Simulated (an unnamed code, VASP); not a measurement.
# C (Diamond) in two plane-wave programs

One calculation is typed for both programs; each brings its own data sets. How far apart do they land? The cell is taken from a series of runs on this material, whose earlier steps may have relaxed, scaled, displaced or heated it; both programs get it as it stands.

Method: plane waves, with VASP 6.6.1 beside it; PBE, in the unnamed code.

**1. Set-up**

Symmetry: I4_1/amd, No. 141, tetragonal system. The conventional cell has a = 2.522 Å, b = 2.522 Å, c = 3.709 Å, α = 90.00°, β = 90.00°, γ = 90.00°. C has 4 C at 1.57 Å nearest.

Coordinates:

```cif
data_structure
_symmetry_space_group_name_H-M 'P 1'
_symmetry_Int_Tables_number 1
_cell_length_a 2.5221
_cell_length_b 2.5730
_cell_length_c 2.5730
_cell_angle_alpha 58.695
_cell_angle_beta 60.653
_cell_angle_gamma 60.653
_cell_volume 11.80
loop_
_atom_site_label
_atom_site_type_symbol
_atom_site_fract_x
_atom_site_fract_y
_atom_site_fract_z
_atom_site_occupancy
C1 C 0.00000 0.00000 0.00000 1
C2 C 0.25000 0.25000 0.25000 1
```

**2. The unnamed code: single point, PBE, pair 1**

The unnamed code runs on its PAW soft_1 files.

A single point takes one fixed geometry, so differences don't come from the geometry; what else differs is listed under the comparison.

The input, input.yaml:

```yaml
crystal:
  lattice:
    - [0.0, 1.78337, 1.78337]
    - [1.8547048, 0.0, 1.78337]
    - [1.8547048, 1.78337, 0.0]
  atoms:
    - { symbol: C, position: [0.0, 0.0, 0.0] }
    - { symbol: C, position: [0.25, 0.25, 0.25] }
kpoints:
  mp_grid: { grid: [12, 12, 12] }
  band_path:
    path:
      - [0.0, 0.0, 0.0]
      - [0.5, 0.0, 0.5]
      - [0.625, 0.25, 0.625]
      - [0.375, 0.375, 0.75]
      - [0.5, 0.5, 0.5]
      - [0.5, 0.25, 0.75]
      - [0.35, 0.0, 0.35]
    npoints: 1
hamiltonian:
  xc: pbe
  pseudopotentials: { kind: paw, paw: { folder: soft_1 } }
scf:
  occupations: { method: fermi_dirac, width: 0.02 }
  n_extra_bands: 4
output:
  eigenvalues: true
  forces: true
  stress: true
```

Run with:

```
$ dft run input.yaml --threads 3 --pin off --max-ram 92160MiB --backend cuda --events-out ev --progress --plain --runs-dir out --devices 1 --max-vram 13GiB
```

Numbers of over 12 decimals in the logs are rounded to 6 here.

The program printed:

```text
scf.n_extra_bands = 4 over 4 filled bands (N_el = 8.0): the run solves 8 bands
GPUs: using 1 of 1 available (devices: 1).
Engine: dft, x86_64-unknown-linux-gnu
Pseudopotentials: kind: paw
Pseudopotential: C, paw, valence charge 4, recommended cutoff 420 eV (normal), soft_1/C.paw
Functional definition: PBE
  parameter kappa = 0.804
  parameter beta = 0.066725
  exchange = pbe_x(kappa = kappa, mu = beta*pi^2/3)
  correlation = pbe_c(beta = beta)
device memory: the entry about to start is reckoned to put 1.3 GiB on a device that reports 51.1 GiB free (of which the cap on the GPU budget leaves the run 13.0 GiB)
GPU FFT provider: cuFFT
GPU libraries: cuBLAS 13.8.2, cuFFT 12.4.0, cuSOLVER 12.3.4
Crystal: 2 atoms, lattice volume = 11.797 Å³
Basis set: ecut = 420 eV, 247 PW (Γ), exchange–correlation on 36×36×36 points (8 copies of the dense FFT grid, shifted against one another)
Bands: 8, of which v1, the nominal top of the filled ones, is band 4 counted from 1 (3 counted from 0)
Symmetry: 16 space group operations
Space group: I41/amd (ITA 141), of the structure as read, at distance tolerance 2.3e-5 Å
k-points: 163 of 1728
Non-local potential: C, projectors of the file, l = 0: 2, l = 1: 2, l = 2: 1
PAW form: soft (Blöchl's): semilocal exchange-correlation on the pseudo side does not see the compensation charge
PAW one-centre angular grid: C, 110 points (default); XC on 64 Gauss nodes
Initial density: superposition of atomic densities (chi_scale 0.1, normalization cell)
Initial wavefunctions: pseudopotential atomic-orbital guess
GPU buffer pool allocated for 5832 grid points (all kernels)
GPU transforms: local potential and band sums: pruned to the plane-wave sphere, on 18×18×18
Functional: x = pbe(κ = 0.804, μ = 0.219515), c = pbe(β = 0.066725)
SCF iter   1: F=—  HF=-502.050392 eV  |F-HF|=—  |Δ(HF+E_count)|=         —  Δρ=1.30e-1  dr2=1.41e0  ethr=3.10e-3  ⟨swp⟩=4.3  Hψ=8613  notcnv=0
preconditioner: auto → none  [insulator: Δε(μ)=4.173 eV  Ē_g=19.017 eV  σ=0.020 eV  W_gap=1.00  n_scr=0 (ndim 8)  ℏωp=30.6 eV  f_vac=0.000  D(μ)=0.00/eV (n_scr^D=0)  ε∞_Penn≈3.6]
SCF iter   2: F=—  HF=-501.627283 eV  |F-HF|=—  |Δ(HF+E_count)|=   4.23e-1  Δρ=5.69e-2  dr2=2.56e-1  ethr=3.10e-3  ⟨swp⟩=3.0  Hψ=3806  notcnv=0
SCF iter   3: F=—  HF=-501.561108 eV  |F-HF|=—  |Δ(HF+E_count)|=   6.62e-2  Δρ=3.68e-3  dr2=6.09e-4  ethr=3.10e-3  ⟨swp⟩=3.0  Hψ=2608  notcnv=0
SCF iter   4: F=—  HF=-501.561655 eV  |F-HF|=—  |Δ(HF+E_count)|=   5.48e-4  Δρ=3.02e-4  dr2=3.39e-6  ethr=7.61e-6  ⟨swp⟩=2.3  Hψ=2519  notcnv=0
SCF iter   5: F=—  HF=-501.561658 eV  |F-HF|=—  |Δ(HF+E_count)|=   2.37e-6  Δρ=2.69e-5  dr2=2.67e-8  ethr=4.24e-8  ⟨swp⟩=2.1  Hψ=1860  notcnv=0
SCF iter   6: F=-501.561658 eV  HF=-501.561658 eV  |F-HF|=7.96e-12  |Δ(HF+E_count)|=   6.37e-8  Δρ=8.13e-7  dr2=5.06e-11  ethr=3.34e-10  ⟨swp⟩=2.0  Hψ=4503  notcnv=0
SCF 1 converged in 6 iterations: F = -501.561658 eV  dr2 = 5.06e-11
  greatest PAW one-centre occupation: 0.640 electrons in one spin orbital (limit 2), on the C atom at site 1 (counted from 0), in its partial waves of l = 0
device memory: the entry about to start is reckoned to put 0.6 GiB on a device that reports 58.7 GiB free (of which the cap on the GPU budget leaves the run 13.0 GiB)
NSCF: frozen V_eff on 7 k-points
SCF converged after 6 iterations
Free energy (F): -501.561658 eV
Harris-Foulkes:  -501.561658 eV  (|F-HF|=7.96e-12)
Internal energy: -501.561658 eV  (E = F + TS)
E sigma→0 (E₀):  -501.561658 eV
Fermi energy:    14.637487 eV
--- Per-component energies (eV) ---
  E_band       = 31.304590
  E_kinetic    = 177.118039
  E_local      = -113.255057  (includes V_loc(G=0)·N_el)
  E_nonlocal   = 45.548460
  E_hartree    = 26.965445
  E_xc         = -94.739266
  E_vxc        = -116.952966  (∫ρ·V_xc dr)
  E_paw        = -199.676849  (= ΣΔE_a)
  E_vpaw       = -15.084749  (= ΣTr[D̂ρ^β])
  E_aug_tail   = 0.000040  (compensation charges beyond the density's cutoff)
  E_ewald      = -343.522471
  E_smearing   = -0.000000  (= −TS)
  E_closure    = 0.000000  (closes the sum)
  Σ components = -501.561658   (vs F -501.561658, Δ=0.00e0)
--- Forces (eV/Å), atoms counted from 1 ---
  atom   1  C      0.00000000    -0.00000000     0.00000000
  atom   2  C      0.00000000     0.00000000    -0.00000000
  max |Σ_I F_I| component: 5.55e-17 eV/Å
--- Stress (GPa, compression-positive) ---
      -38.384649       0.000000       0.000000
        0.000000      -2.064024      -0.000000
        0.000000      -0.000000      -2.064024
  P = ⅓ Tr σ = -14.1709 GPa (-141.709 kbar)
--- Band table (eV; the first three rows and the last of 163) ---
  k-point 0: bands = ["-8.3162", "12.2483", "12.8502", "12.8502", "17.9899", "17.9899", "18.4665", "24.9903"]
  k-point 1: bands = ["-8.1288", "11.3860", "12.2098", "12.5502", "18.4034", "18.4665", "19.0402", "25.1867"]
  k-point 2: bands = ["-7.5691", "8.9939", "11.4434", "11.9050", "19.2478", "19.3193", "20.0697", "25.7621"]
  k-point 162: bands = ["1.0063", "1.0063", "4.6820", "4.6820", "22.5877", "22.5877", "23.8424", "23.8424"]
```

Elapsed: 11 s, on 1 × NVIDIA H100 80GB HBM3 (shared by up to 6 runs) with 3 threads of AMD EPYC 7R13 (Zen 3), shared host; peak memory 0.88 GiB.

Reading the cycles: dr2 is the Hartree energy of the density residual (eV), the measure of convergence; HF is the Harris–Foulkes estimate of the energy, which meets the free energy F at convergence.

**3. VASP: single point, PBE, pair 1**

The same cell, functional, mesh and smearing now go to VASP, with its own data sets.

Lines of VASP's logs that name or quote its potential files are left out.

The input, INCAR:

```
SYSTEM = C
PREC = Accurate
ENCUT = 600
EDIFF = 1E-06
NELM = 120
ISMEAR = -1
SIGMA = 0.02
LREAL = .FALSE.
ALGO = Normal
GGA = PE
NBANDS = 10
LORBIT = 11
LWAVE = .FALSE.
LCHARG = .FALSE.
ISIF = 2
LASPH = .TRUE.
GGA_COMPAT = .FALSE.
EFERMI = MIDGAP
```

The input, POSCAR:

```
C
1.0
    0.0000000000      1.7833700000      1.7833700000
    1.8547048000      0.0000000000      1.7833700000
    1.8547048000      1.7833700000      0.0000000000
C
2
Direct
    0.0000000000      0.0000000000      0.0000000000
    0.2500000000      0.2500000000      0.2500000000
```

The input, KPOINTS:

```
Automatic mesh
0
Gamma
12 12 12
0 0 0
```

Potentials, in the order of the species: C (PBE family, release 64).

Run with:

```
$ mpirun -np 1 vasp_std
```

The program printed:

```text
[banner, memory and clock lines left out]
running    1 mpi-ranks, on    1 nodes
 distrk:  each k-point on    1 cores,    1 groups
 distr:  one band on    1 cores,    1 groups

 POSCAR found type information on POSCAR C
 POSCAR found :  1 types and       2 ions
 LDA part: xc-table for (Slater+PW92), standard interpolation
 POSCAR, INCAR and KPOINTS ok, starting setup
 FFT: planning ... GRIDC
 FFT: planning ... GRID_SOFT
 FFT: planning ... GRID
 WAVECAR not read
 entering main loop
       N       E                     dE             d eps       ncg     rms          rms(c)
DAV:   1     0.255816022776E+01    0.25582E+01   -0.53703E+03  3316   0.890E+02
DAV:   2    -0.182835909713E+02   -0.20842E+02   -0.19826E+02  4542   0.131E+02
DAV:   3    -0.187001816592E+02   -0.41659E+00   -0.41567E+00  3836   0.153E+01
DAV:   4    -0.187010807412E+02   -0.89908E-03   -0.89902E-03  3532   0.821E-01
DAV:   5    -0.187010819235E+02   -0.11823E-05   -0.11823E-05  3668   0.294E-02    0.524E+00
DAV:   6    -0.182792654531E+02    0.42182E+00   -0.23543E-01  3398   0.361E+00    0.313E+00
DAV:   7    -0.181371512033E+02    0.14211E+00   -0.28823E-01  3560   0.405E+00    0.688E-01
DAV:   8    -0.181387834682E+02   -0.16323E-02   -0.72045E-03  3426   0.680E-01    0.419E-02
DAV:   9    -0.181388216777E+02   -0.38210E-04   -0.64174E-05  3938   0.685E-02    0.227E-02
DAV:  10    -0.181388420853E+02   -0.20408E-04   -0.16364E-05  3414   0.384E-02    0.473E-03
DAV:  11    -0.181388420846E+02    0.74920E-09   -0.19331E-07  2748   0.435E-03
   1 F= -.18138842E+02 E0= -.18138842E+02  d E =0.000000E+00
```

From OUTCAR (step 3):

```text
ion  position               nearest neighbor table
   1  0.000  0.000  0.000-   2 1.57   2 1.57   2 1.57   2 1.57
   2  0.250  0.250  0.250-   1 1.57   1 1.57   1 1.57   1 1.57

  LATTYP: Found a body centered tetragonal cell.
 ALAT       =     2.5220660407
 C/A-ratio  =     1.4707821049

 Subroutine GETGRP returns: Found 16 space group operations
 (whereof  8 operations were pure point group operations)

The static configuration has the point symmetry D_2d.
 The point group associated with its full space group is D_4h.

 Found    163 irreducible k-points:

   k-points           NKPTS =    163   k-points in BZ     NKDIM =    163   number of bands    NBANDS=     10

   dimension x,y,z NGX =    20 NGY =   24 NGZ =   24
   dimension x,y,z NGXF=    40 NGYF=   48 NGZF=   48

   ENCUT  =  600.0 eV  44.10 Ry    6.64 a.u.   5.04  5.14  5.14*2*pi/ulx,y,z

   NELECT =       8.0000    total number of electrons

 k-points in reciprocal lattice and weights: Automatic mesh
   0.00000000  0.00000000  0.00000000       0.001
   0.08333333  0.00000000  0.00000000       0.005
   0.16666667  0.00000000  0.00000000       0.005
   0.25000000  0.00000000  0.00000000       0.005
   0.33333333  0.00000000  0.00000000       0.005
   0.41666667  0.00000000  0.00000000       0.005
   0.50000000  0.00000000  0.00000000       0.002
   0.08333333  0.08333333  0.00000000       0.002
   0.16666667  0.08333333  0.00000000       0.009
[...]
-0.08333333  0.50000000  0.41666667       0.002
   0.00000000  0.50000000  0.50000000       0.001

 average (electrostatic) potential at core
       1 -45.9514       2 -45.9514

 E-fermi :  11.1629

 k-point     1 :       0.0000    0.0000    0.0000
  band No.  band energies     occupation
      1     -11.7849      2.00000
      2       8.7716      2.00000
      3       9.3716      2.00000
      4       9.3716      2.00000
      5      14.5090      0.00000
      6      14.5090      0.00000
      7      14.9859      0.00000
      8      21.5847      0.00000
      9      27.9882      0.00000
    ...

 k-point     2 :       0.0833    0.0000    0.0000
  band No.  band energies     occupation
      1     -11.5976      2.00000
      2       7.9081      2.00000
      3       8.7323      2.00000
      4       9.0725      2.00000
      5      14.9230      0.00000
      6      14.9867      0.00000
      7      15.5612      0.00000
      8      21.7788      0.00000
      9      28.3035      0.00000
    ...

 k-point     3 :       0.1667    0.0000    0.0000
  band No.  band energies     occupation
      1     -11.0381      2.00000
      2       5.5162      2.00000
      3       7.9667      2.00000
      4       8.4282      2.00000
      5      15.7703      0.00000
      6      15.8400      0.00000
      7      16.5954      0.00000
      8      22.3462      0.00000
      9      28.9484      0.00000
    ...

  Total       -2.8365066     -0.1594652     -0.1594652      0.0000000      0.0000000     -0.0000000
  in kB     -385.2180873    -21.6565269    -21.6565269      0.0000000      0.0000000     -0.0000000
  external PRESSURE =    -142.8437137 kB  Pullay stress =       0.0000000 kB

  energy-cutoff  :      600.00
  volume of cell :       11.80
      direct lattice vectors                 reciprocal lattice vectors
     0.000000000  1.783370000  1.783370000    -0.269584680  0.280368067  0.280368067
     1.854704800  0.000000000  1.783370000     0.269584680 -0.280368067  0.280368067
     1.854704800  1.783370000  0.000000000     0.269584680  0.280368067 -0.280368067

 POSITION                                       TOTAL-FORCE (eV/Angst)
 -----------------------------------------------------------------------------------
      0.00000      0.00000      0.00000         0.000000      0.000000      0.000000
      0.92735      0.89168      0.89168         0.000000     -0.000000     -0.000000
 -----------------------------------------------------------------------------------
    total drift:                                0.000000      0.000000      0.000000

  FREE ENERGIE OF THE ION-ELECTRON SYSTEM (eV)
  ---------------------------------------------------
  free  energy   TOTEN  =       -18.1388420846 eV

  energy  without entropy=      -18.1388420846  energy(sigma->0) =      -18.13884208

 total charge
# of ion       s       p       d       tot
------------------------------------------
    1        0.821   1.707   0.000   2.528
    2        0.821   1.707   0.000   2.528
--------------------------------------------------
tot          1.642   3.414   0.000   5.057

[... 3 further parts left out ...]
```

The run ends at a pressure of -14.28 GPa.

**4. Differences**

Known differences besides the potentials themselves: the cutoff is 420 eV in the unnamed code and 600 eV in VASP. Total energies have different zeros and are not compared.

Compared:

```
              quantity  unnamed   VASP  difference
        pressure (GPa)  -14.17  -14.28       +0.11
gap on the k mesh (eV)   3.590   3.583      +0.007
```

A gap on the mesh is an upper bound, since the band edges may lie between its points.

**5. The unnamed code: single point, PBE, pair 2**

With cell and atoms fixed, the geometry can't cause a difference; cores, projectors, grids and the points listed under the comparison can. The cell compared in this pair holds 12.27 Å³, against 11.80 Å³ for the pair before.

The cell is taken from a series of runs on this material, whose earlier steps may have relaxed, scaled, displaced or heated it; both programs get it as it stands.

Changes to input.yaml since step 2:

```diff
@@ -2,5 +2,5 @@
   lattice:
-    - [0.0, 1.78337, 1.78337]
+    - [0.0, 1.8547048, 1.78337]
     - [1.8547048, 0.0, 1.78337]
-    - [1.8547048, 1.78337, 0.0]
+    - [1.8547048, 1.8547048, 0.0]
   atoms:
```

Run with:

```
$ dft run input.yaml --threads 3 --pin off --max-ram 92160MiB --backend cuda --events-out ev --progress --plain --runs-dir out --devices 1 --max-vram 13GiB
```

The program printed:

```text
[...]
GPUs: using 1 of 1 available (devices: 1).
[...]
GPU FFT provider: cuFFT
GPU libraries: cuBLAS 13.8.2, cuFFT 12.4.0, cuSOLVER 12.3.4
Crystal: 2 atoms, lattice volume = 12.269 Å³
Basis set: ecut = 420 eV, 257 PW (Γ), exchange–correlation on 36×36×36 points (8 copies of the dense FFT grid, shifted against one another)
[...]
Free energy (F): -501.500796 eV
[...]
Internal energy: -501.500796 eV  (E = F + TS)
E sigma→0 (E₀):  -501.500796 eV
Fermi energy:    13.851005 eV
[...]
--- Stress (GPa, compression-positive) ---
      -38.623852       0.000000      -0.000000
        0.000000     -38.623852      -0.000000
       -0.000000      -0.000000      -6.528571
  P = ⅓ Tr σ = -27.9254 GPa (-279.254 kbar)
--- Band table (eV; the first three rows and the last of 163) ---
[...]
[key lines of the parts left out:]
SCF converged after 6 iterations
```

The job ended after 12 s (1 × NVIDIA H100 80GB HBM3 (shared by up to 6 runs) with 3 threads of AMD EPYC 7R13 (Zen 3), shared host; peak memory 0.87 GiB).

**6. VASP: single point, PBE, pair 2**

The same cell, functional, mesh and smearing now go to VASP, with its own data sets.

INCAR is that of step 3.

The input, POSCAR:

```
C
1.0
    0.0000000000      1.8547048000      1.7833700000
    1.8547048000      0.0000000000      1.7833700000
    1.8547048000      1.8547048000      0.0000000000
C
2
Direct
    0.0000000000      0.0000000000      0.0000000000
    0.2500000000      0.2500000000      0.2500000000
```

KPOINTS is that of step 3.

Run with:

```
$ mpirun -np 1 vasp_std
```

The program printed:

```text
[... set-up lines as in an earlier step ...]
 entering main loop
       N       E                     dE             d eps       ncg     rms          rms(c)
DAV:   1     0.310771097178E+01    0.31077E+01   -0.51848E+03  3292   0.874E+02
DAV:   2    -0.181414328636E+02   -0.21249E+02   -0.20538E+02  4470   0.131E+02
DAV:   3    -0.185723946960E+02   -0.43096E+00   -0.43008E+00  3800   0.158E+01
DAV:   4    -0.185733130433E+02   -0.91835E-03   -0.91830E-03  3580   0.868E-01
[...]
DAV:   9    -0.180791315480E+02   -0.41786E-04   -0.63829E-05  3948   0.682E-02    0.221E-02
DAV:  10    -0.180791514408E+02   -0.19893E-04   -0.16923E-05  3460   0.384E-02    0.455E-03
DAV:  11    -0.180791514275E+02    0.13266E-07   -0.19279E-07  2740   0.428E-03
   1 F= -.18079151E+02 E0= -.18079151E+02  d E =0.000000E+00
```

Parts of OUTCAR (step 6):

```text
  Total       -2.9728623     -2.9728623     -0.5125800      0.0000000     -0.0000000     -0.0000000
  in kB     -388.2078729   -388.2078729    -66.9346786      0.0000000     -0.0000000     -0.0000000
  external PRESSURE =    -281.1168081 kB  Pullay stress =       0.0000000 kB

 POSITION                                       TOTAL-FORCE (eV/Angst)
 -----------------------------------------------------------------------------------
      0.00000      0.00000      0.00000        -0.000000      0.000000      0.000000
      0.92735      0.92735      0.89168         0.000000     -0.000000     -0.000000
 -----------------------------------------------------------------------------------
    total drift:                               -0.000000      0.000000      0.000000

  FREE ENERGIE OF THE ION-ELECTRON SYSTEM (eV)
  ---------------------------------------------------
  free  energy   TOTEN  =       -18.0791514275 eV

  energy  without entropy=      -18.0791514275  energy(sigma->0) =      -18.07915143

[... 1 part as in an earlier step ...]

[... 2 further parts left out ...]
[key lines of the parts left out:]
E-fermi :  10.5113
```

The run ends at a pressure of -28.11 GPa.

**7. Comparison**

Both answers:

```
              quantity  unnamed   VASP  difference
        pressure (GPa)  -27.93  -28.11       +0.19
gap on the k mesh (eV)   3.059   3.052      +0.007
```

A gap on the mesh is an upper bound, since the band edges may lie between its points.

**8. Outcome**

```json
{
 "difference in gap on the k mesh (single point, PBE, pair 1)": "0.0070 eV",
 "difference in gap on the k mesh (single point, PBE, pair 2)": "0.0071 eV"
}
```

The difference in gap on the k mesh is 0.0071 eV (single point, PBE, pair 2), within the 0.08 eV picked in this series as the mark of a large difference. How closely two codes agree says nothing of how well the functional describes the real material.

[Lines on the potential files, build, host, timing and source positions are cut from VASP's logs without a mark.]

[Logs are printed without paths, hosts, clocks, repeated set-up lines and the standing remarks that a program may print on its own settings, such as how far it seeks lower states.]

[Hosts, paths, dates, database ids (printed as entryN), source tags and the programs' standing remarks are cut or masked in the printed files.]

[VASP runs that did not converge can be left out without a line of their own.]
